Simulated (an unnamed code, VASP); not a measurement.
# Cross-check of LiBr between VASP and the unnamed code, part 2 of 3

Aim: how closely do two programs agree when they are given the same cell, functional and k mesh? The cell is taken from a series of runs on this material, whose earlier steps may have relaxed, scaled, displaced or heated it; both programs get it as it stands.

VASP 6.6.1 and the unnamed code.

So far: Starting point; VASP: dielectric response, LDA.

## Step 3: unnamed code: dielectric response, LDA

Level of this step: the unnamed code beside VASP: Kohn-Sham DFT, plane waves, LDA (unnamed code).

The unnamed code runs on its default PAW (the set named soft_2) files.

The same cell, functional (in two slightly different forms) and mesh now go to the unnamed code, which takes its cutoff from its data sets.

Input file input.yaml:

```yaml
crystal:
  lattice:
    - [0.0, 2.6555918724, 2.6555918724]
    - [2.6555918724, 0.0, 2.6555918724]
    - [2.6555918724, 2.6555918724, 0.0]
  atoms:
    - { symbol: Li, position: [0.0, 0.0, 0.0] }
    - { symbol: Br, position: [0.5, 0.5, 0.5] }
kpoints:
  mp_grid: { grid: [6, 6, 6] }
hamiltonian:
  xc: lda
scf:
  occupations: { method: fixed }
output:
  eigenvalues: true
dielectric: {}
```

Launch:

```sh
dft run input.yaml --threads 4 --pin off --max-ram 8192MiB --backend cpu --events-out ev --progress --plain --runs-dir out
```

Numbers of over 12 decimals in the logs are rounded to 6 here.

What it wrote:

```text
Engine: dft, aarch64-unknown-linux-gnu
Pseudopotentials: kind: paw
Pseudopotential: Li, paw, valence charge 3, recommended cutoff 420 eV (normal), Li.paw
Pseudopotential: Br, paw, valence charge 7, recommended cutoff 420 eV (normal), Br.paw
Functional definition: SPW92
  exchange = slater_x
  correlation = pw_c
Crystal: 2 atoms, lattice volume = 37.455 Å³
Basis set: ecut = 420 eV, 725 PW (Γ), exchange–correlation on 54×54×54 points (8 copies of the dense FFT grid, shifted against one another)
Bands: 9, of which v1, the nominal top of the filled ones, is band 5 counted from 1 (4 counted from 0)
Symmetry: 48 space group operations
k-points: 30 of 216 (irreducible under 8 space group operations, time reversal used)
Non-local potential: Li, projectors of the file, l = 0: 3, l = 1: 2, l = 2: 1
Non-local potential: Br, projectors of the file, l = 0: 2, l = 1: 2, l = 2: 2
PAW form: soft (Blöchl's): semilocal exchange-correlation on the pseudo side does not see the compensation charge
PAW frozen core: Br, regenerated for the run's functional, and the local potential with it (the file was generated under x = pbe(κ = 0.804, μ = 0.219515), c = pbe(β = 0.066725))
PAW one-centre angular grid: Li, 110 points (default); XC on 64 Gauss nodes
PAW one-centre angular grid: Br, 110 points (default); XC on 64 Gauss nodes
Initial density: superposition of atomic densities (neutral atoms: chi_scale 0, normalization atom), corrected by the library's trained network
Initial wavefunctions: pseudopotential atomic-orbital guess
Functional: x = slater, c = lda
SCF iter   1: F=—  HF=-2898.680904 eV  |F-HF|=—  |Δ(HF+E_count)|=         —  Δρ=5.12e-3  dr2=4.22e-3  ethr=1.77e-3  ⟨swp⟩=5.0  Hψ=1609  notcnv=0  defer=48
preconditioner: auto → none  [insulator: Δε(μ)=5.149 eV  Ē_g=13.280 eV  n_scr=8 (ndim 8)  ℏωp=17.2 eV  f_vac=0.000  ε∞_Penn≈2.7]
SCF iter   2: F=—  HF=-2898.676759 eV  |F-HF|=—  |Δ(HF+E_count)|=   4.14e-3  Δρ=2.32e-3  dr2=9.27e-4  ethr=4.22e-5  ⟨swp⟩=2.0  Hψ=717  notcnv=0  defer=54
SCF iter   3: F=—  HF=-2898.675941 eV  |F-HF|=—  |Δ(HF+E_count)|=   8.18e-4  Δρ=1.63e-4  dr2=4.83e-6  ethr=9.27e-6  ⟨swp⟩=2.0  Hψ=463  notcnv=0  defer=54
SCF iter   4: F=—  HF=-2898.675942 eV  |F-HF|=—  |Δ(HF+E_count)|=   3.40e-7  Δρ=3.02e-5  dr2=6.10e-7  ethr=4.83e-8  ⟨swp⟩=2.3  Hψ=370  notcnv=0  defer=30
SCF iter   5: F=—  HF=-2898.675942 eV  |F-HF|=—  |Δ(HF+E_count)|=   7.06e-7  Δρ=5.58e-6  dr2=3.54e-9  ethr=6.10e-9  ⟨swp⟩=2.0  Hψ=371  notcnv=0  defer=8
SCF iter   6: F=—  HF=-2898.675942 eV  |F-HF|=—  |Δ(HF+E_count)|=  3.57e-10  Δρ=1.05e-6  dr2=1.38e-10  ethr=3.54e-11  ⟨swp⟩=2.1  Hψ=349  notcnv=0  defer=8
SCF iter   7: F=-2898.675942 eV  HF=-2898.675942 eV  |F-HF|=1.82e-12  |Δ(HF+E_count)|=  4.09e-12  Δρ=4.12e-8  dr2=6.99e-13  ethr=1.00e-12  ⟨swp⟩=4.8  Hψ=1131  notcnv=0
SCF 1 converged in 7 iterations: F = -2898.675942 eV  dr2 = 6.99e-13
  greatest PAW one-centre occupation: 1.000 electrons in one spin orbital (limit 2), on the Li atom at site 0 (counted from 0), in its partial waves of l = 0
NSCF: frozen V_eff on 2 k-points
DFPT response loops at Γ: preconditioner auto → none (the input reference at scf.mixing.eps_inf says where Resta's filter doesn't serve); β = 0.50; Broyden in place of MSR1
── the response to a field inside a basis, on 6×6×6 k-points: an SCF that follows is theirs, and a resumed run solves both again ──
Bands: 6, of which v1, the nominal top of the filled ones, is band 5 counted from 1 (4 counted from 0)
k-points: 28 of 216 (irreducible under 12 space group operations)
Initial density: handed on by an earlier stage of this run
Initial wavefunctions: pseudopotential atomic-orbital guess (no wavefunctions were taken with the density)
Eigensolver: Dense (28 Hₖ)
SCF iter   1: F=—  HF=-2898.676759 eV  |F-HF|=—  |Δ(HF+E_count)|=         —  Δρ=8.14e-5  dr2=9.56e-7  ethr=1.00e-1
preconditioner: auto → none  [insulator: Δε(μ)=5.453 eV  Ē_g=11.261 eV  n_scr=8 (ndim 8)  ℏωp=17.2 eV  f_vac=0.000  ε∞_Penn≈3.3]
SCF iter   2: F=—  HF=-2898.676759 eV  |F-HF|=—  |Δ(HF+E_count)|=   1.74e-7  Δρ=4.14e-5  dr2=1.21e-7  ethr=9.56e-9
SCF iter   3: F=-2898.676760 eV  HF=-2898.676760 eV  |F-HF|=1.04e-8  |Δ(HF+E_count)|=   1.16e-7  Δρ=1.19e-5  dr2=1.15e-8  ethr=1.21e-9
SCF 1 converged in 3 iterations: F = -2898.676760 eV  dr2 = 1.15e-8
DFPT response loops at Γ: mixed as the last ones told, above
SCF converged after 7 iterations
Free energy (F): -2898.675942 eV
Harris-Foulkes:  -2898.675942 eV  (|F-HF|=1.82e-12)
Internal energy: -2898.675942 eV  (E = F + TS)
E sigma→0 (E₀):  -2898.675942 eV
Fermi energy:    2.766697 eV
--- Per-component energies (eV) ---
  E_band       = -94.756767
  E_kinetic    = 157.227710
  E_local      = -293.446340  (includes V_loc(G=0)·N_el)
  E_nonlocal   = 38.984533
  E_hartree    = 73.210948
  E_xc         = -273.155462
  E_vxc        = -120.344680  (∫ρ·V_xc dr)
  E_paw        = -2179.176894  (= ΣΔE_a)
  E_vpaw       = -23.599899  (= ΣTr[D̂ρ^β])
  E_aug_tail   = 0.000021  (compensation charges beyond the density's cutoff)
  E_ewald      = -422.526970
  E_core_change = 0.206511  (= ΣΔE_core)
  E_smearing   = -0.000000  (= −TS)
  E_closure    = 0.000000  (closes the sum)
  Σ components = -2898.675942   (vs F -2898.675942, Δ=0.00e0)
--- Band table (eV; the first three rows and the last of 30) ---
  k-point 0: bands = ["-40.4226", "-11.1195", "2.7667", "2.7667", "2.7667", "7.9130", "13.2279", "13.2279", "13.2279"]
  k-point 1: bands = ["-40.4221", "-10.9810", "1.6515", "2.6799", "2.6799", "8.6769", "12.3605", "12.6944", "12.6944"]
  k-point 2: bands = ["-40.4210", "-10.6772", "0.0381", "2.5237", "2.5237", "8.5056", "11.2156", "11.2156", "13.8327"]
  k-point 29: bands = ["-40.4198", "-10.2539", "-0.2992", "0.7028", "1.3927", "9.9642", "10.9589", "12.7215", "13.6883"]
--- Dielectric response (ions clamped): 3 representative field directions + reference, inside a basis on a mesh of 216 k-points (Σ response iterations 12) ---
  ε∞ (high-frequency dielectric tensor):
        3.688405     0.000000    -0.000000
        0.000000     3.688405     0.000000
       -0.000000     0.000000     3.688405
  Born effective charges Z* (e; rows j = field, columns β = displacement):
    site 0:
         1.21226    0.00000    0.00000
         0.00000    1.21226   -0.00000
         0.00000   -0.00000    1.21226
    site 1:
        -1.21226   -0.00000   -0.00000
        -0.00000   -1.21226    0.00000
        -0.00000    0.00000   -1.21226
  Z* charge neutrality: 3.061e-4 e pre-enforcement
  solved inside a basis spanned on kpoints, on 6×6×6 k-points, its susceptibility summed on 10×10×10: ε∞ is read to err by 8.3e-3, Z* by 7.6e-3 e (field_mesh: kpoints solves on kpoints); Z* is corrected for what the basis lacks
```

Run time: 3.5 s. Hardware: 4 threads of Arm Neoverse V1, shared host; peak memory 0.32 GiB.

In the SCF lines HF is the Harris–Foulkes energy and dr2 the Hartree energy of the density residual, in eV; the loop may stop once dr2 is under the threshold and the program's other checks hold. Hψ counts applications of the Hamiltonian.

## Step 4: Comparison

Known differences besides the potentials themselves: the two LDA forms differ slightly; fixed occupations in the unnamed code, narrow Gaussian smearing in VASP; VASP's response is taken on the typed mesh, the unnamed code refines its own for the field response alone; the cutoff is 420 eV in the unnamed code and 650 eV in VASP; VASP's log shows a relativistic correction to its local exchange, the unnamed code's none. Total energies have different zeros and are not compared.

Both answers:

```
                                     quantity  unnamed  VASP  difference
                                        ε∞ xx    3.69   3.73     -0.99 %
                                        ε∞ yy    3.69   3.73     -0.99 %
                                        ε∞ zz    3.69   3.73     -0.99 %
Born charge of Li1 (mean of the diagonal) (e)    1.21   1.22       -0.01
Born charge of Br2 (mean of the diagonal) (e)   -1.21  -1.22       +0.01
```

## Step 5: unnamed code: dielectric response, PBEsol, pair 2

The response to a field tests empty states and converges slowly with the mesh. The cell compared in this pair holds 39.65 Å³, against 37.46 Å³ for the pair before.

The cell is taken from a series of runs on this material, whose earlier steps may have relaxed, scaled, displaced or heated it; both programs get it as it stands.

input.yaml, the sections that differ from step 3:

```yaml
crystal:
  lattice:
    - [0.0, 2.7063702956, 2.7063702956]
    - [2.7063702956, 0.0, 2.7063702956]
    - [2.7063702956, 2.7063702956, 0.0]
  atoms:
    - { symbol: Li, position: [0.0, 0.0, 0.0] }
    - { symbol: Br, position: [0.5, 0.5, 0.5] }
hamiltonian:
  xc: pbesol
# kpoints, scf, output, dielectric: as in step 3
```

What it wrote:

```text
[...]
Crystal: 2 atoms, lattice volume = 39.645 Å³
Basis set: ecut = 420 eV, 749 PW (Γ), exchange–correlation on 54×54×54 points (8 copies of the dense FFT grid, shifted against one another)
Bands: 9, of which v1, the nominal top of the filled ones, is band 5 counted from 1 (4 counted from 0)
Symmetry: 48 space group operations
k-points: 30 of 216 (irreducible under 8 space group operations, time reversal used)
[...]
3.563935    -0.000000     0.000000
       -0.000000     3.563935    -0.000000
        0.000000    -0.000000     3.563935
  Born effective charges Z* (e; rows j = field, columns β = displacement):
    site 0:
         1.22169    0.00000   -0.00000
         0.00000    1.22169   -0.00000
         0.00000    0.00000    1.22169
    site 1:
        -1.22169    0.00000    0.00000
        -0.00000   -1.22169    0.00000
        -0.00000   -0.00000   -1.22169
  Z* charge neutrality: 8.447e-4 e pre-enforcement
[...]
[key lines of the parts left out:]
SCF converged after 6 iterations
Free energy (F): -2942.586820 eV
Fermi energy:    2.393258 eV
```

It took 3.8 s on 4 threads of Arm Neoverse V1, shared host; peak memory 0.33 GiB.

## Step 6: VASP: dielectric response, PBEsol, pair 2

The same cell, functional and mesh now go to VASP, with its own data sets.

Input file INCAR:

```
SYSTEM = LiBr
PREC = Accurate
ENCUT = 650
EDIFF = 1E-08
NELM = 120
ISMEAR = 0
SIGMA = 0.01
LREAL = .FALSE.
ALGO = Normal
GGA = PS
NBANDS = 11
LORBIT = 11
LWAVE = .FALSE.
LCHARG = .FALSE.
ISIF = 2
LEPSILON = .TRUE.
LASPH = .TRUE.
GGA_COMPAT = .FALSE.
EFERMI = MIDGAP
KPAR = 2
```

Input file POSCAR:

```
LiBr
1.0
    0.0000000000      2.7063702956      2.7063702956
    2.7063702956      0.0000000000      2.7063702956
    2.7063702956      2.7063702956      0.0000000000
Li Br
1 1
Direct
    0.0000000000      0.0000000000      0.0000000000
    0.5000000000      0.5000000000      0.5000000000
```

Input file KPOINTS:

```
Automatic mesh
0
Gamma
6 6 6
0 0 0
```

Potentials, in the order of the species: Li_sv and Br (PBE family, release 64).

Launch:

```sh
mpirun -np 2 vasp_std
```

What it wrote:

```text
[banner, memory and clock lines left out]
running    2 mpi-ranks, on    1 nodes
[...]
|                                                                             |
|               ----> ADVICE to this user running VASP <----                  |
|                                                                             |
|     You enforced a specific xc type in the INCAR file but a different       |
|     [... a line on the potential file left out ...]
|     I HOPE YOU KNOW WHAT YOU ARE DOING!                                     |
|                                                                             |

 LDA part: xc-table for (Slater+PW92), standard interpolation
 POSCAR, INCAR and KPOINTS ok, starting setup
[...]
entering main loop
       N       E                     dE             d eps       ncg     rms          rms(c)
DAV:   1     0.444669878634E+02    0.44467E+02   -0.46408E+03   352   0.978E+02
DAV:   2    -0.426889418944E+01   -0.48736E+02   -0.46146E+02   449   0.149E+02
[...]
RMM:  20    -0.319381988269E+00   -0.42384E-07   -0.11670E-06  1036   0.159E-04    0.145E-05
RMM:  21    -0.319381952548E+00    0.35721E-07   -0.12877E-06   662   0.136E-04    0.902E-06
 change of polarisation eV/A/(eV/A) component  2 :     0.167     0.569    -0.051
 dielectric tensor                  component  2 :     0.763     3.597    -0.235
 Linear response to external field, progress :
  Direction:   3
       N       E                     dE             d eps       ncg     rms          rms(c)
RMM:   1    -0.303088938806E+00   -0.30309E+00   -0.87238E-01  1427   0.318E+00
RMM:   2    -0.318595855474E+00   -0.15507E-01   -0.36200E-02  1384   0.884E-01    0.122E+00
RMM:   3    -0.295111401217E+00    0.23484E-01   -0.34648E-02  1327   0.935E-01    0.632E-01
RMM:   4    -0.307645788664E+00   -0.12534E-01   -0.23872E-02  1318   0.807E-01    0.149E-01
[...]
RMM:  21    -0.319384172462E+00    0.10669E-07   -0.60818E-07   691   0.121E-04    0.119E-04
RMM:  22    -0.319384060877E+00    0.11159E-06   -0.48365E-07   767   0.126E-04    0.210E-05
RMM:  23    -0.319384030129E+00    0.30747E-07   -0.42249E-07   515   0.112E-04    0.749E-06
 change of polarisation eV/A/(eV/A) component  3 :     0.022     0.075     0.569
 dielectric tensor                  component  3 :     0.102     0.343     3.597
 Born effective charges drift removed
```

From OUTCAR (step 6):

```text
  Total       -0.0194345     -0.0194345     -0.0194345     -0.0000000      0.0000000      0.0000000
  in kB       -0.7854031     -0.7854031     -0.7854031     -0.0000000      0.0000000      0.0000000
  external PRESSURE =      -0.7854031 kB  Pullay stress =       0.0000000 kB

 POSITION                                       TOTAL-FORCE (eV/Angst)
 -----------------------------------------------------------------------------------
      0.00000      0.00000      0.00000         0.000000      0.000000      0.000000
      2.70637      2.70637      2.70637        -0.000000     -0.000000     -0.000000
 -----------------------------------------------------------------------------------
    total drift:                                0.000000     -0.000000      0.000000

 MACROSCOPIC STATIC DIELECTRIC TENSOR (including local field effects in DFT)
 ------------------------------------------------------
           3.596769     0.000000     0.000000
          -0.000000     3.596769     0.000000
          -0.000000    -0.000000     3.596769
 ------------------------------------------------------

[... 1 part as in an earlier step ...]

[... 1 further part left out ...]
```

## Step 7: Comparison

What differs besides the data sets and the points named for the pairs above, as far as they apply: the unnamed code makes its cores anew for this functional, VASP keeps those of its PBE data sets. Total energies have different zeros and are not compared.

Compared:

```
                                     quantity  unnamed  VASP  difference
                                        ε∞ xx    3.56   3.60     -0.91 %
                                        ε∞ yy    3.56   3.60     -0.91 %
                                        ε∞ zz    3.56   3.60     -0.91 %
Born charge of Li1 (mean of the diagonal) (e)    1.22   1.23       -0.01
Born charge of Br2 (mean of the diagonal) (e)   -1.22  -1.23       +0.01
```

(Continued in part 3 of 3.)

[Lines on the potential files, build, host, timing and source positions are cut from VASP's logs without a mark.]

[Logs are printed without paths, hosts, clocks, repeated set-up lines and the standing remarks that a program may print on its own settings, such as how far it seeks lower states.]

[Hosts, paths, dates, database ids (printed as entryN), source tags and the programs' standing remarks are cut or masked in the printed files.]

[VASP runs that did not converge can be left out without a line of their own.]
